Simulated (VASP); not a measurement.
# AlInSb2 (P-4m2) in VASP: further runs, part 3 of 3

VASP 6.6.1. Earlier steps stand in the parts before.

**5. Single point, r2SCAN (strain +0.030 along x and y, +0.030 along z)**

POSCAR reads:

```
AlInSb2
1.0
    4.6413505062      0.0000000000      0.0000000000
    0.0000000000      4.6413505062      0.0000000000
    0.0000000000      0.0000000000      6.5392876797
Al In Sb
1 1 2
Direct
    0.0000000000      0.0000000000      0.0000000000
    0.5000000000      0.5000000000      0.5000000000
    0.0000000000      0.5000000000      0.2333653700
    0.5000000000      0.0000000000      0.7666346300
```

INCAR.step1 reads:

```
PREC = Accurate ; ENCUT = 520
ISMEAR = 0 ; SIGMA = 0.05
LREAL = False ; LASPH = True
NELM = 60 ; NBANDS = 21
GGA = PE ; ALGO = Normal
EDIFF = 1E-4 ; LWAVE = True
LCHARG = False
```

INCAR.step2 reads:

```
PREC = Accurate ; ENCUT = 520
EDIFF = 1E-6 ; ISMEAR = 0
SIGMA = 0.05 ; LREAL = False
LASPH = True ; NELM = 60
ALGO = Normal ; ISIF = 2
LWAVE = False ; LCHARG = True
METAGGA = R2SCAN ; LMIXTAU = True
LELF = True ; LVHAR = True
NBANDS = 21 ; ISTART = 1
```

KPOINTS reads:

```
regular mesh
0
Gamma
  6 6 4
```

Potentials or basis: VASP PAW PBE potentials, release 64 (Al, In_d, Sb).

Command:

```
cat potpaw_PBE.64/Al/POTCAR potpaw_PBE.64/In_d/POTCAR potpaw_PBE.64/Sb/POTCAR > POTCAR
cp INCAR.step1 INCAR
mpirun -np 1 vasp_std > vasp.out
cp INCAR.step2 INCAR
mpirun -np 1 vasp_std > vasp.out
```

OUTCAR:

```text
PREC = Accurate
   ENCUT = 520
   EDIFF = 1E-6
   ISMEAR = 0
   LREAL = False
   LASPH = True
   NELM = 60
   ISIF = 2
   METAGGA = R2SCAN
   ISTART = 1

 ion  position               nearest neighbor table
   1  0.000  0.000  0.000-   3 2.78   4 2.78   3 2.78   4 2.78
   2  0.500  0.500  0.500-   3 2.90   4 2.90   4 2.90   3 2.90
   3  0.000  0.500  0.233-   1 2.78   1 2.78   2 2.90   2 2.90
   4  0.500  0.000  0.767-   1 2.78   1 2.78   2 2.90   2 2.90

  LATTYP: Found a simple tetragonal cell.
 ALAT       =     4.6413505062
 C/A-ratio  =     1.4089191650

  Lattice vectors:

 A1 = (   4.6413505062,   0.0000000000,   0.0000000000)
 A2 = (   0.0000000000,   4.6413505062,   0.0000000000)
 A3 = (   0.0000000000,   0.0000000000,   6.5392876797)

Analysis of symmetry for initial positions (statically):
=====================================================================
 Subroutine PRICEL returns:
 Original cell was already a primitive cell.

 Routine SETGRP: Setting up the symmetry group for a
 simple tetragonal supercell.

 Subroutine GETGRP returns: Found  8 space group operations
 (whereof  8 operations were pure point group operations)
 out of a pool of 16 trial point group operations.

The static configuration has the point symmetry D_2d.

Analysis of symmetry for dynamics (positions and initial velocities):
=====================================================================
 Subroutine PRICEL returns:
 Original cell was already a primitive cell.

 Routine SETGRP: Setting up the symmetry group for a
 simple tetragonal supercell.

 Subroutine GETGRP returns: Found  8 space group operations
 (whereof  8 operations were pure point group operations)
 out of a pool of 16 trial point group operations.

The dynamic configuration has the point symmetry D_2d.

 Subroutine INISYM returns: Found  8 space group operations
[... 111 lines left out ...]
   PSTRESS=    0.0 pullay stress
   NELECT =      26.0000    total number of electrons
   NUPDOWN=      -1.0000    fix difference up-down
   EMIN   =  10.00;   EMAX   =-10.00  energy-range for DOS
   EFERMI =   0.00;   METHOD = LEGACY
   ISMEAR =     0;   SIGMA  =   0.05  broadening in eV -4-tet -1-fermi 0-gaus
   EFERMI_NEDOS =   21; number of points for ismear=-14 and -15
   IALGO  =     38    algorithm
   IMIX   =      4    mixing-type and parameters
     AMIX     =   0.40;   BMIX     =  1.00
     AMIX_MAG =   1.60;   BMIX_MAG =  1.00
  volume/ion in A,a.u.               =      35.22       237.66
  Fermi-wavevector in a.u.,A,eV,Ry     =   0.932094  1.761402 11.820722  0.868799
  Thomas-Fermi vector in A             =   2.058655
   LORBIT       =      0    0 simple, 1 ext, 2 COOP (PROOUT), +10 PAW based schemes
   METAGGA = R2SCAN    functional components
   LHFCALC =     F    Hartree Fock is set to
   AEXX    =    0.0000 exact exchange contribution
   IVDW    =     0    specifies the selected vdW correction
   LEPSILON=     F    determine dielectric tensor
   LRPA    =     F    only Hartree local field effects (RPA)
 non-spin polarized calculation
 Gauss-broadening in eV      SIGMA  =   0.05
  energy-cutoff  :      520.00
  volume of cell :      140.87
 maximum number of plane-waves:      3840
 NGX is ok and might be reduce to    36
   NGX = 17   NGY = 17   NGZ = 25

 number of electron      25.9999990 magnetization

 Free energy of the ion-electron system (eV)
  ---------------------------------------------------
  ext. energy  EPLUGINS =         0.00000000
  ---------------------------------------------------
  free energy    TOTEN  =       -81.52313300 eV

  energy without entropy =      -81.52313299  energy(sigma->0) =      -81.52313300

 E-fermi :   3.8998     XC(G=0):  -8.7016

 val. band max:        3.7351276605   @ k =   0.0000   0.0000   0.0000
 cond. band min:       4.0592966908   @ k =   0.0000   0.0000   0.0000
 fundamental gap:      0.3241690302
 Fermi energy:         3.8997745310

 k-point     1 :       0.0000    0.0000    0.0000
  band No.  band energies     occupation
      1     -11.1000      2.00000
      2     -11.0497      2.00000
      3     -11.0497      2.00000
      4     -10.9960      2.00000
      5     -10.9959      2.00000
      6      -6.7649      2.00000
[... 565 lines left out ...]
     20      10.2374      0.00000
     21      10.5850      0.00000

 [... further k-points ...]
[... 5 lines left out ...]
  --------------------------------------------------------------------------------------
  -------------------------------------------------------------------------------------
  Total       -3.2265667     -3.2265667     -3.0909609      0.0000000      0.0000000      0.0000000
  in kB      -36.6971257    -36.6971257    -35.1548227      0.0000000      0.0000000      0.0000000
  external PRESSURE =     -36.1830247 kB  Pullay stress =       0.0000000 kB

 VOLUME and BASIS-vectors are now :
 -----------------------------------------------------------------------------
  energy-cutoff  :      520.00
  volume of cell :      140.87
      direct lattice vectors                 reciprocal lattice vectors
     4.641350506  0.000000000  0.000000000     0.215454532  0.000000000  0.000000000
     0.000000000  4.641350506  0.000000000     0.000000000  0.215454532  0.000000000
     0.000000000  0.000000000  6.539287680     0.000000000  0.000000000  0.152921855

 POSITION                                       TOTAL-FORCE (eV/Angst)
 -----------------------------------------------------------------------------------
      0.00000      0.00000      0.00000         0.000000     -0.000000      0.000000
      2.32068      2.32068      3.26964        -0.000000     -0.000000      0.000000
      0.00000      2.32068      1.52604         0.000000     -0.000000      0.023834
      2.32068      0.00000      5.01324         0.000000      0.000000     -0.023834
 -----------------------------------------------------------------------------------
    total drift:                                0.000000      0.000000      0.000000

  FREE ENERGIE OF THE ION-ELECTRON SYSTEM (eV)
  ---------------------------------------------------
  free  energy   TOTEN  =       -81.5231330042 eV

  energy  without entropy=      -81.5231329891  energy(sigma->0) =      -81.52313300
```

OUTCAR.step1:

```text
PREC = Accurate
   ENCUT = 520
   ISMEAR = 0
   LREAL = False
   LASPH = True
[... 805 lines left out ...]
      0.00000      0.00000      0.00000        -0.000000     -0.000000      0.000000
      2.32068      2.32068      3.26964        -0.000000     -0.000000      0.000000
      0.00000      2.32068      1.52604         0.000000     -0.000000     -0.023379
      2.32068      0.00000      5.01324        -0.000000      0.000000      0.023379
 -----------------------------------------------------------------------------------
    total drift:                                0.000000      0.000000      0.000000

  FREE ENERGIE OF THE ION-ELECTRON SYSTEM (eV)
  ---------------------------------------------------
  free  energy   TOTEN  =       -15.0542632420 eV

  energy  without entropy=      -15.0538319881  energy(sigma->0) =      -15.05404762
```

Wall time 1.8 min (1 thread of Intel Xeon 6975P-C (Granite Rapids), shared host); peak memory 0.31 GiB.

Results:

```yaml
Free_energy: -81.5231 eV
Pressure: -3.6 GPa
Largest_force: 0.024 eV/Å
Band_gap_on_the_k_mesh: 0.32 eV, direct
```

Forces on the atoms (eV/Å):
```
Al   0.000  0.000  0.000
In   0.000  0.000  0.000
Sb   0.000  0.000  0.024
Sb   0.000  0.000 -0.024
```

Caveat: the cell differs from its parent crystal (strain +0.030 along x and y, +0.030 along z); the PAW data sets were made with another functional, which shifts forces and pressure a little; spin-orbit coupling is left out, which moves the levels of the heavy elements. A k mesh can miss the band edges.

**6. Overview**

| cell | gap on the mesh (eV) | pressure (GPa) | largest force (eV/Å) |
| --- | --- | --- | --- |
| a = 4.641, b = 4.641, c = 6.349 Å, 4 atoms | 0.56 | -2.6 | - |
| a = 4.574, b = 4.574, c = 6.539 Å, 4 atoms | 0.50 | -2.6 | 0.02 |
| a = 4.641, b = 4.641, c = 6.444 Å, 4 atoms | 0.44 | -3.1 | 0.01 |
| a = 4.641, b = 4.641, c = 6.539 Å, 4 atoms | 0.32 | -3.6 | 0.02 |

Alike in all rows: task single point; level r2SCAN; potentials or basis VASP PAW PBE potentials, release 64 (Al, In_d, Sb); no spin polarisation; k mesh 6 × 6 × 4; cutoff (eV) 520; smearing gaussian 0.05 eV.

Caveats: the PAW data sets were made with another functional, which shifts forces and pressure a little; spin-orbit coupling is left out, which moves the levels of the heavy elements.

Absolute energies hang on the potentials; compare differences alone.
